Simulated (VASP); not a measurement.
# CuAu3: cell size and functional

Aim: relax CuAu3 at several levels of theory and compare the cells. The starting structure is a measured crystal structure from the Crystallography Open Database. The first relaxation on each setting starts from this cell expanded by 3 % in volume.

Method: Kohn-Sham DFT with plane waves and PAW; PBEsol, LDA, PBE, PBEsol + D3(BJ), r2SCAN and r2SCAN + rVV10, in VASP 6.6.1.

### 1. Starting point

It takes space group Pm-3m (No. 221, cubic). The conventional cell has a = 3.980 Å, b = 3.980 Å, c = 3.980 Å, α = 90.00°, β = 90.00°, γ = 90.00°. Nearest to Au lie 8 Au at 2.81 Å and 4 Cu at 2.81 Å. Nearest to Cu lie 12 Au at 2.81 Å. Farther neighbours are not listed.

### 2. Relaxation with PBEsol

PBEsol restores the gradient expansion of exchange and is tuned for the cells of solids. This run starts from the cell of an earlier relaxation, which isn't shown; the restart sets up the plane waves anew.

INCAR reads:

```
SYSTEM = CuAu3
PREC = Accurate
ENCUT = 450
EDIFF = 1E-06
NELM = 100
ISMEAR = 1
SIGMA = 0.15
LREAL = .FALSE.
ALGO = Normal
GGA = PS
NBANDS = 28
LASPH = .TRUE.
LORBIT = 11
LWAVE = .FALSE.
LCHARG = .FALSE.
KPAR = 8
IBRION = 2
NSW = 50
ISIF = 3
EDIFFG = -0.006
```

POSCAR reads:

```
CuAu3
1.0
    3.9726712531      0.0000000000      0.0000000000
    0.0000000000      3.9726712531      0.0000000000
    0.0000000000      0.0000000000      3.9726712531
Au Cu
3 1
Direct
    0.5000000000      0.5000000000      0.0000000000
    0.5000000000      0.0000000000      0.5000000000
    0.0000000000      0.5000000000      0.5000000000
    0.0000000000      0.0000000000      0.0000000000
```

KPOINTS reads:

```
Automatic mesh
0
Gamma
10 10 10
0 0 0
```

The projector-augmented-wave data sets are Au and Cu (PBE family, release 64).

The run is started by

```sh
> mpirun -np 8 vasp_std
```

Log:

```text
[banner, memory and clock lines left out]
running    8 mpi-ranks, on    1 nodes
 distrk:  each k-point on    1 cores,    8 groups
 distr:  one band on    1 cores,    1 groups

 POSCAR found type information on POSCAR AuCu
 POSCAR found :  2 types and       4 ions
|                                                                             |
|           W    W    AA    RRRRR   N    N  II  N    N   GGGG   !!!           |
|           W    W   A  A   R    R  NN   N  II  NN   N  G    G  !!!           |
|           W    W  A    A  R    R  N N  N  II  N N  N  G       !!!           |
|           W WW W  AAAAAA  RRRRR   N  N N  II  N  N N  G  GGG   !            |
|           WW  WW  A    A  R   R   N   NN  II  N   NN  G    G                |
|           W    W  A    A  R    R  N    N  II  N    N   GGGG   !!!           |
|                                                                             |
|     For optimal performance we recommend to set                             |
|       NCORE = 2 up to number-of-cores-per-socket                            |
|     NCORE specifies how many cores store one orbital (NPAR=cpu/NCORE).      |
|     This setting can greatly improve the performance of VASP for DFT.       |
|     The default, NCORE=1 might be grossly inefficient on modern             |
|     multi-core architectures or massively parallel machines. Do your        |
|     Unfortunately you need to use the default for GW and RPA                |
|     calculations (for HF NCORE is supported but not extensively tested      |
|     yet).                                                                   |
|                                                                             |

|                                                                             |
|               ----> ADVICE to this user running VASP <----                  |
|                                                                             |
|     You enforced a specific xc type in the INCAR file but a different       |
|     [... a line on the potential file left out ...]
|     I HOPE YOU KNOW WHAT YOU ARE DOING!                                     |
|                                                                             |

 LDA part: xc-table for (Slater+PW92), standard interpolation
 POSCAR, INCAR and KPOINTS ok, starting setup
 FFT: planning ... GRIDC
 FFT: planning ... GRID_SOFT
 FFT: planning ... GRID
 WAVECAR not read
 entering main loop
       N       E                     dE             d eps       ncg     rms          rms(c)
DAV:   1     0.343180015536E+03    0.34318E+03   -0.20032E+04  3228   0.173E+03
DAV:   2     0.484191357748E+01   -0.33834E+03   -0.31974E+03  3356   0.381E+02
DAV:   3    -0.174680634247E+02   -0.22310E+02   -0.21337E+02  3540   0.104E+02
DAV:   4    -0.179985930418E+02   -0.53053E+00   -0.52895E+00  3596   0.149E+01
DAV:   5    -0.180116602411E+02   -0.13067E-01   -0.13066E-01  4112   0.245E+00    0.190E+01
DAV:   6    -0.167412149208E+02    0.12704E+01   -0.11941E+01  4228   0.677E+01    0.970E+00
DAV:   7    -0.165294884321E+02    0.21173E+00   -0.52154E+00  3656   0.101E+02    0.111E+01
DAV:   8    -0.162025231220E+02    0.32697E+00   -0.42283E+00  4344   0.284E+01    0.410E+00
DAV:   9    -0.162049326180E+02   -0.24095E-02   -0.28257E-01  4012   0.143E+01    0.104E+00
DAV:  10    -0.161889892846E+02    0.15943E-01   -0.12583E-01  3620   0.844E+00    0.167E-01
DAV:  11    -0.161887808345E+02    0.20845E-03   -0.39489E-03  4780   0.117E+00    0.693E-02
DAV:  12    -0.161887378136E+02    0.43021E-04   -0.24990E-04  4816   0.361E-01    0.241E-02
DAV:  13    -0.161887367440E+02    0.10696E-05   -0.14612E-05  4492   0.415E-02    0.471E-03
DAV:  14    -0.161887369309E+02   -0.18684E-06   -0.39676E-07  1840   0.833E-03
   1 F= -.16188737E+02 E0= -.16187845E+02  d E =-.161887E+02
 curvature:   0.00 expect dE= 0.000E+00 dE for cont linesearch  0.000E+00
 trial: gam= 0.00000 g(F)=  0.000E+00 g(S)=  0.167E-05 ort = 0.000E+00 (trialstep = 0.100E+01)
 search vector abs. value=  0.167E-05
 reached required accuracy - stopping structural energy minimisation
```

It took 24 s on 8 MPI ranks of AMD EPYC 7R43, shared host; peak memory 1.4 GiB.

The logs omit lines about the potential files and the build; timing stands in the text.

Parts of OUTCAR (step 2):

```text
ion  position               nearest neighbor table
   1  0.500  0.500  0.000-   2 2.81   3 2.81   4 2.81   2 2.81   3 2.81   2 2.81   4 2.81   2 2.81
                             3 2.81   4 2.81   3 2.81   4 2.81
   2  0.500  0.000  0.500-   1 2.81   3 2.81   4 2.81   1 2.81   4 2.81   1 2.81   3 2.81   1 2.81
                             3 2.81   4 2.81   4 2.81   3 2.81
   3  0.000  0.500  0.500-   1 2.81   2 2.81   4 2.81   1 2.81   4 2.81   2 2.81   4 2.81   4 2.81
                             1 2.81   2 2.81   1 2.81   2 2.81
   4  0.000  0.000  0.000-   1 2.81   2 2.81   3 2.81   2 2.81   3 2.81   1 2.81   3 2.81   3 2.81
                             1 2.81   2 2.81   2 2.81   1 2.81

  LATTYP: Found a simple cubic cell.
 ALAT       =     3.9726712531

 Subroutine GETGRP returns: Found 48 space group operations
 (whereof 48 operations were pure point group operations)

The static configuration has the point symmetry O_h .

 Found     56 irreducible k-points:

   k-points           NKPTS =     56   k-points in BZ     NKDIM =     56   number of bands    NBANDS=     28

   dimension x,y,z NGX =    28 NGY =   28 NGZ =   28
   dimension x,y,z NGXF=    56 NGYF=   56 NGZF=   56

   ENCUT  =  450.0 eV  33.07 Ry    5.75 a.u.   6.87  6.87  6.87*2*pi/ulx,y,z

   NELECT =      44.0000    total number of electrons

 k-points in reciprocal lattice and weights: Automatic mesh
   0.00000000  0.00000000  0.00000000       0.001
   0.10000000  0.00000000  0.00000000       0.006
   0.20000000  0.00000000  0.00000000       0.006
   0.30000000  0.00000000  0.00000000       0.006
   0.40000000  0.00000000  0.00000000       0.006
   0.50000000  0.00000000  0.00000000       0.003
   0.10000000  0.10000000  0.00000000       0.012
   0.20000000  0.10000000  0.00000000       0.024
   0.30000000  0.10000000  0.00000000       0.024
[...]
0.50000000  0.50000000  0.40000000       0.006
   0.50000000  0.50000000  0.50000000       0.001

 average (electrostatic) potential at core
       1 -64.5062       2 -64.5062       3 -64.5062       4 -61.4047

 E-fermi :   9.1045

 k-point     1 :       0.0000    0.0000    0.0000
  band No.  band energies     occupation
    ...
     17       7.5831      2.00000
     18       7.5831      2.00000
     19       7.6658      2.00000
     20       7.6658      2.00000
     21       7.6658      2.00000
     22      10.0679     -0.00000
     23      10.0679     -0.00000
     24      10.0679     -0.00000
     25      15.0969      0.00000
     26      15.0969      0.00000
    ...

 k-point     2 :       0.1000    0.0000    0.0000
  band No.  band energies     occupation
    ...
     17       7.4353      2.00000
     18       7.5760      2.00000
     19       7.5760      2.00000
     20       7.5833      2.00000
     21       7.6659      2.00000
     22       9.3389     -0.04957
     23      10.5417     -0.00000
     24      10.5417     -0.00000
     25      15.0671      0.00000
     26      15.3440      0.00000
    ...

 k-point     3 :       0.2000    0.0000    0.0000
  band No.  band energies     occupation
    ...
     18       7.3783      2.00000
     19       7.3783      2.00000
     20       7.5838      2.00000
     21       7.6662      2.00000
     22       7.9393      2.00000
     23      11.5452     -0.00000
     24      11.5452     -0.00000
     25      14.9856      0.00000
     26      15.0888      0.00000
     27      18.2521      0.00000
    ...

  Total       -0.0067986     -0.0067986     -0.0067986     -0.0000000      0.0000000     -0.0000000
  in kB       -0.1737323     -0.1737323     -0.1737323     -0.0000000      0.0000000     -0.0000000
  external PRESSURE =      -0.1737323 kB  Pullay stress =       0.0000000 kB

  energy-cutoff  :      450.00
  volume of cell :       62.70
      direct lattice vectors                 reciprocal lattice vectors
     3.972671253  0.000000000  0.000000000     0.251719797  0.000000000  0.000000000
     0.000000000  3.972671253  0.000000000     0.000000000  0.251719797  0.000000000
     0.000000000  0.000000000  3.972671253     0.000000000  0.000000000  0.251719797

 POSITION                                       TOTAL-FORCE (eV/Angst)
 -----------------------------------------------------------------------------------
      1.98634      1.98634      0.00000         0.000000      0.000000      0.000000
      1.98634      0.00000      1.98634         0.000000      0.000000      0.000000
      0.00000      1.98634      1.98634         0.000000      0.000000      0.000000
      0.00000      0.00000      0.00000         0.000000      0.000000      0.000000
 -----------------------------------------------------------------------------------
    total drift:                                0.000000      0.000000      0.000000

  FREE ENERGIE OF THE ION-ELECTRON SYSTEM (eV)
  ---------------------------------------------------
  free  energy   TOTEN  =       -16.1887369309 eV

  energy  without entropy=      -16.1860623530  energy(sigma->0) =      -16.18784540

 reached required accuracy - stopping structural energy minimisation

 total charge
# of ion       s       p       d       tot
------------------------------------------
    1        0.573   0.408   8.718   9.700
    2        0.573   0.408   8.718   9.700
    3        0.573   0.408   8.718   9.700
    4        0.353   0.279   9.242   9.873
--------------------------------------------------
tot          2.071   1.504  35.397  38.972

[... 3 further parts left out ...]
```

CONTCAR:

```
CuAu3
   1.00000000000000
     3.9726712531000001    0.0000000000000000    0.0000000000000000
     0.0000000000000000    3.9726712531000001    0.0000000000000000
     0.0000000000000000    0.0000000000000000    3.9726712531000001
  Au              Cu
     3     1
Direct
     0.5000000000000000    0.5000000000000000    0.0000000000000000
     0.5000000000000000    0.0000000000000000    0.5000000000000000
     0.0000000000000000    0.5000000000000000    0.5000000000000000
     0.0000000000000000    0.0000000000000000    0.0000000000000000
```

The PAW data sets were made with PBE, which is usual practice but a small mismatch for other functionals. The run keeps the 48 symmetry operations of its start, so it cannot find a distortion of lower symmetry.

With PBEsol the relaxed cell holds 15.674 Å³ an atom, -0.55 % against the measured cell, with a = 3.973 Å.

### 3. Relaxation with LDA

LDA, the lowest rung, knows the local density alone. This run starts from the cell of an earlier relaxation, which isn't shown; the restart sets up the plane waves anew.

Changes to INCAR since step 2:

```diff
@@ -9,3 +9,3 @@
 ALGO = Normal
-GGA = PS
+GGA = CA
 NBANDS = 28
```

POSCAR reads:

```
CuAu3
1.0
    3.9405316925      0.0000000000      0.0000000000
    0.0000000000      3.9405316925      0.0000000000
    0.0000000000      0.0000000000      3.9405316925
Au Cu
3 1
Direct
    0.5000000000      0.5000000000      0.0000000000
    0.5000000000      0.0000000000      0.5000000000
    0.0000000000      0.5000000000      0.5000000000
    0.0000000000      0.0000000000      0.0000000000
```

KPOINTS is that of step 2.

The projector-augmented-wave data sets are Au and Cu (LDA family, release 64).

The run is started by

```sh
> mpirun -np 8 vasp_std
```

Log:

```text
[banner, memory and clock lines left out]
running    8 mpi-ranks, on    1 nodes
[...]
[... a notice as in an earlier step ...]

 LDA part: xc-table for (Slater(with rela. corr.)+CA(PZ))
 , standard interpolation
 POSCAR, INCAR and KPOINTS ok, starting setup
[...]
entering main loop
       N       E                     dE             d eps       ncg     rms          rms(c)
DAV:   1     0.345922500704E+03    0.34592E+03   -0.20031E+04  3248   0.177E+03
DAV:   2     0.287203135177E+01   -0.34305E+03   -0.32405E+03  3380   0.390E+02
DAV:   3    -0.193550004380E+02   -0.22227E+02   -0.21169E+02  3572   0.105E+02
DAV:   4    -0.198446694886E+02   -0.48967E+00   -0.48813E+00  3616   0.143E+01
[...]
DAV:  12    -0.181270697158E+02    0.27207E-04   -0.31820E-04  4584   0.497E-01    0.167E-02
DAV:  13    -0.181270663304E+02    0.33853E-05   -0.43685E-05  4700   0.152E-01    0.354E-03
DAV:  14    -0.181270663412E+02   -0.10742E-07   -0.42149E-07  1796   0.433E-03
   1 F= -.18127066E+02 E0= -.18126182E+02  d E =-.181271E+02
[...]
reached required accuracy - stopping structural energy minimisation
```

It took 23 s on 8 MPI ranks; peak memory 1.3 GiB.

From OUTCAR (step 3):

```text
  Total       -0.0096367     -0.0096367     -0.0096367      0.0000000      0.0000000     -0.0000000
  in kB       -0.2523334     -0.2523334     -0.2523334      0.0000000      0.0000000     -0.0000000
  external PRESSURE =      -0.2523334 kB  Pullay stress =       0.0000000 kB

 POSITION                                       TOTAL-FORCE (eV/Angst)
 -----------------------------------------------------------------------------------
      1.97027      1.97027      0.00000         0.000000      0.000000      0.000000
      1.97027      0.00000      1.97027         0.000000      0.000000      0.000000
      0.00000      1.97027      1.97027         0.000000      0.000000      0.000000
      0.00000      0.00000      0.00000         0.000000      0.000000      0.000000
 -----------------------------------------------------------------------------------
    total drift:                                0.000000      0.000000      0.000000

  FREE ENERGIE OF THE ION-ELECTRON SYSTEM (eV)
  ---------------------------------------------------
  free  energy   TOTEN  =       -18.1270663412 eV

  energy  without entropy=      -18.1244132714  energy(sigma->0) =      -18.12618198

[... 2 parts as in an earlier step ...]

[... 2 further parts left out ...]
[key lines of the parts left out:]
E-fermi :   9.5109
```

With LDA the relaxed cell holds 15.297 Å³ an atom, -2.95 % against the measured cell, with a = 3.941 Å. That is -2.41 % from PBEsol.

### 4. Relaxation with PBE

PBE, the usual starting point, adds the gradient of the density. This run starts from the cell of an earlier relaxation, which isn't shown; the restart sets up the plane waves anew.

Changes to INCAR since step 3:

```diff
@@ -9,3 +9,3 @@
 ALGO = Normal
-GGA = CA
+GGA = PE
 NBANDS = 28
```

POSCAR reads:

```
CuAu3
1.0
    4.0463971485      0.0000000000      0.0000000000
    0.0000000000      4.0463971485      0.0000000000
    0.0000000000      0.0000000000      4.0463971485
Au Cu
3 1
Direct
    0.5000000000      0.5000000000      0.0000000000
    0.5000000000      0.0000000000      0.5000000000
    0.0000000000      0.5000000000      0.5000000000
    0.0000000000      0.0000000000      0.0000000000
```

KPOINTS is that of step 3.

Potentials, in the order of the species: Au and Cu (PBE family, release 64).

The run is started by

```sh
> mpirun -np 8 vasp_std
```

Log:

```text
[banner, memory and clock lines left out]
running    8 mpi-ranks, on    1 nodes
[...]
[... a notice as in an earlier step ...]

 LDA part: xc-table for (Slater+PW92), standard interpolation
 POSCAR, INCAR and KPOINTS ok, starting setup
[...]
entering main loop
       N       E                     dE             d eps       ncg     rms          rms(c)
DAV:   1     0.346192895999E+03    0.34619E+03   -0.19916E+04  3200   0.171E+03
DAV:   2     0.778843224268E+01   -0.33840E+03   -0.31844E+03  3324   0.380E+02
DAV:   3    -0.144189718724E+02   -0.22207E+02   -0.21262E+02  3608   0.104E+02
DAV:   4    -0.148972397682E+02   -0.47827E+00   -0.47694E+00  3544   0.139E+01
[...]
DAV:  12    -0.134930802996E+02    0.73022E-05   -0.29011E-04  4732   0.404E-01    0.218E-02
DAV:  13    -0.134930739060E+02    0.63936E-05   -0.51418E-05  4684   0.167E-01    0.366E-03
DAV:  14    -0.134930738702E+02    0.35790E-07   -0.75907E-07  2064   0.893E-03
   1 F= -.13493074E+02 E0= -.13493132E+02  d E =-.134931E+02
[...]
reached required accuracy - stopping structural energy minimisation
```

It took 24 s on 8 MPI ranks; peak memory 1.5 GiB; 3 min of CPU time.

Parts of OUTCAR (step 4):

```text
  Total       -0.0105083     -0.0105083     -0.0105083      0.0000000     -0.0000000     -0.0000000
  in kB       -0.2541184     -0.2541184     -0.2541184      0.0000000     -0.0000000     -0.0000000
  external PRESSURE =      -0.2541184 kB  Pullay stress =       0.0000000 kB

 POSITION                                       TOTAL-FORCE (eV/Angst)
 -----------------------------------------------------------------------------------
      2.02320      2.02320      0.00000         0.000000      0.000000      0.000000
      2.02320      0.00000      2.02320         0.000000      0.000000      0.000000
      0.00000      2.02320      2.02320         0.000000      0.000000      0.000000
      0.00000      0.00000      0.00000         0.000000      0.000000      0.000000
 -----------------------------------------------------------------------------------
    total drift:                                0.000000      0.000000      0.000000

  FREE ENERGIE OF THE ION-ELECTRON SYSTEM (eV)
  ---------------------------------------------------
  free  energy   TOTEN  =       -13.4930738702 eV

  energy  without entropy=      -13.4932493638  energy(sigma->0) =      -13.49313237

[... 2 parts as in an earlier step ...]

[... 2 further parts left out ...]
[key lines of the parts left out:]
E-fermi :   8.4373
```

With PBE the relaxed cell holds 16.563 Å³ an atom, +5.09 % against the measured cell, with a = 4.046 Å. That is +5.67 % from PBEsol.

(Continued in part 2 of 2.)

[Lines on the potential files, build, host, timing and source positions are cut from VASP's logs without a mark.]

[Logs are printed without paths, hosts, clocks, repeated set-up lines and the standing remarks that a program may print on its own settings, such as how far it seeks lower states.]

[Hosts, paths, dates, database ids (printed as entryN), source tags and the programs' standing remarks are cut or masked in the printed files.]
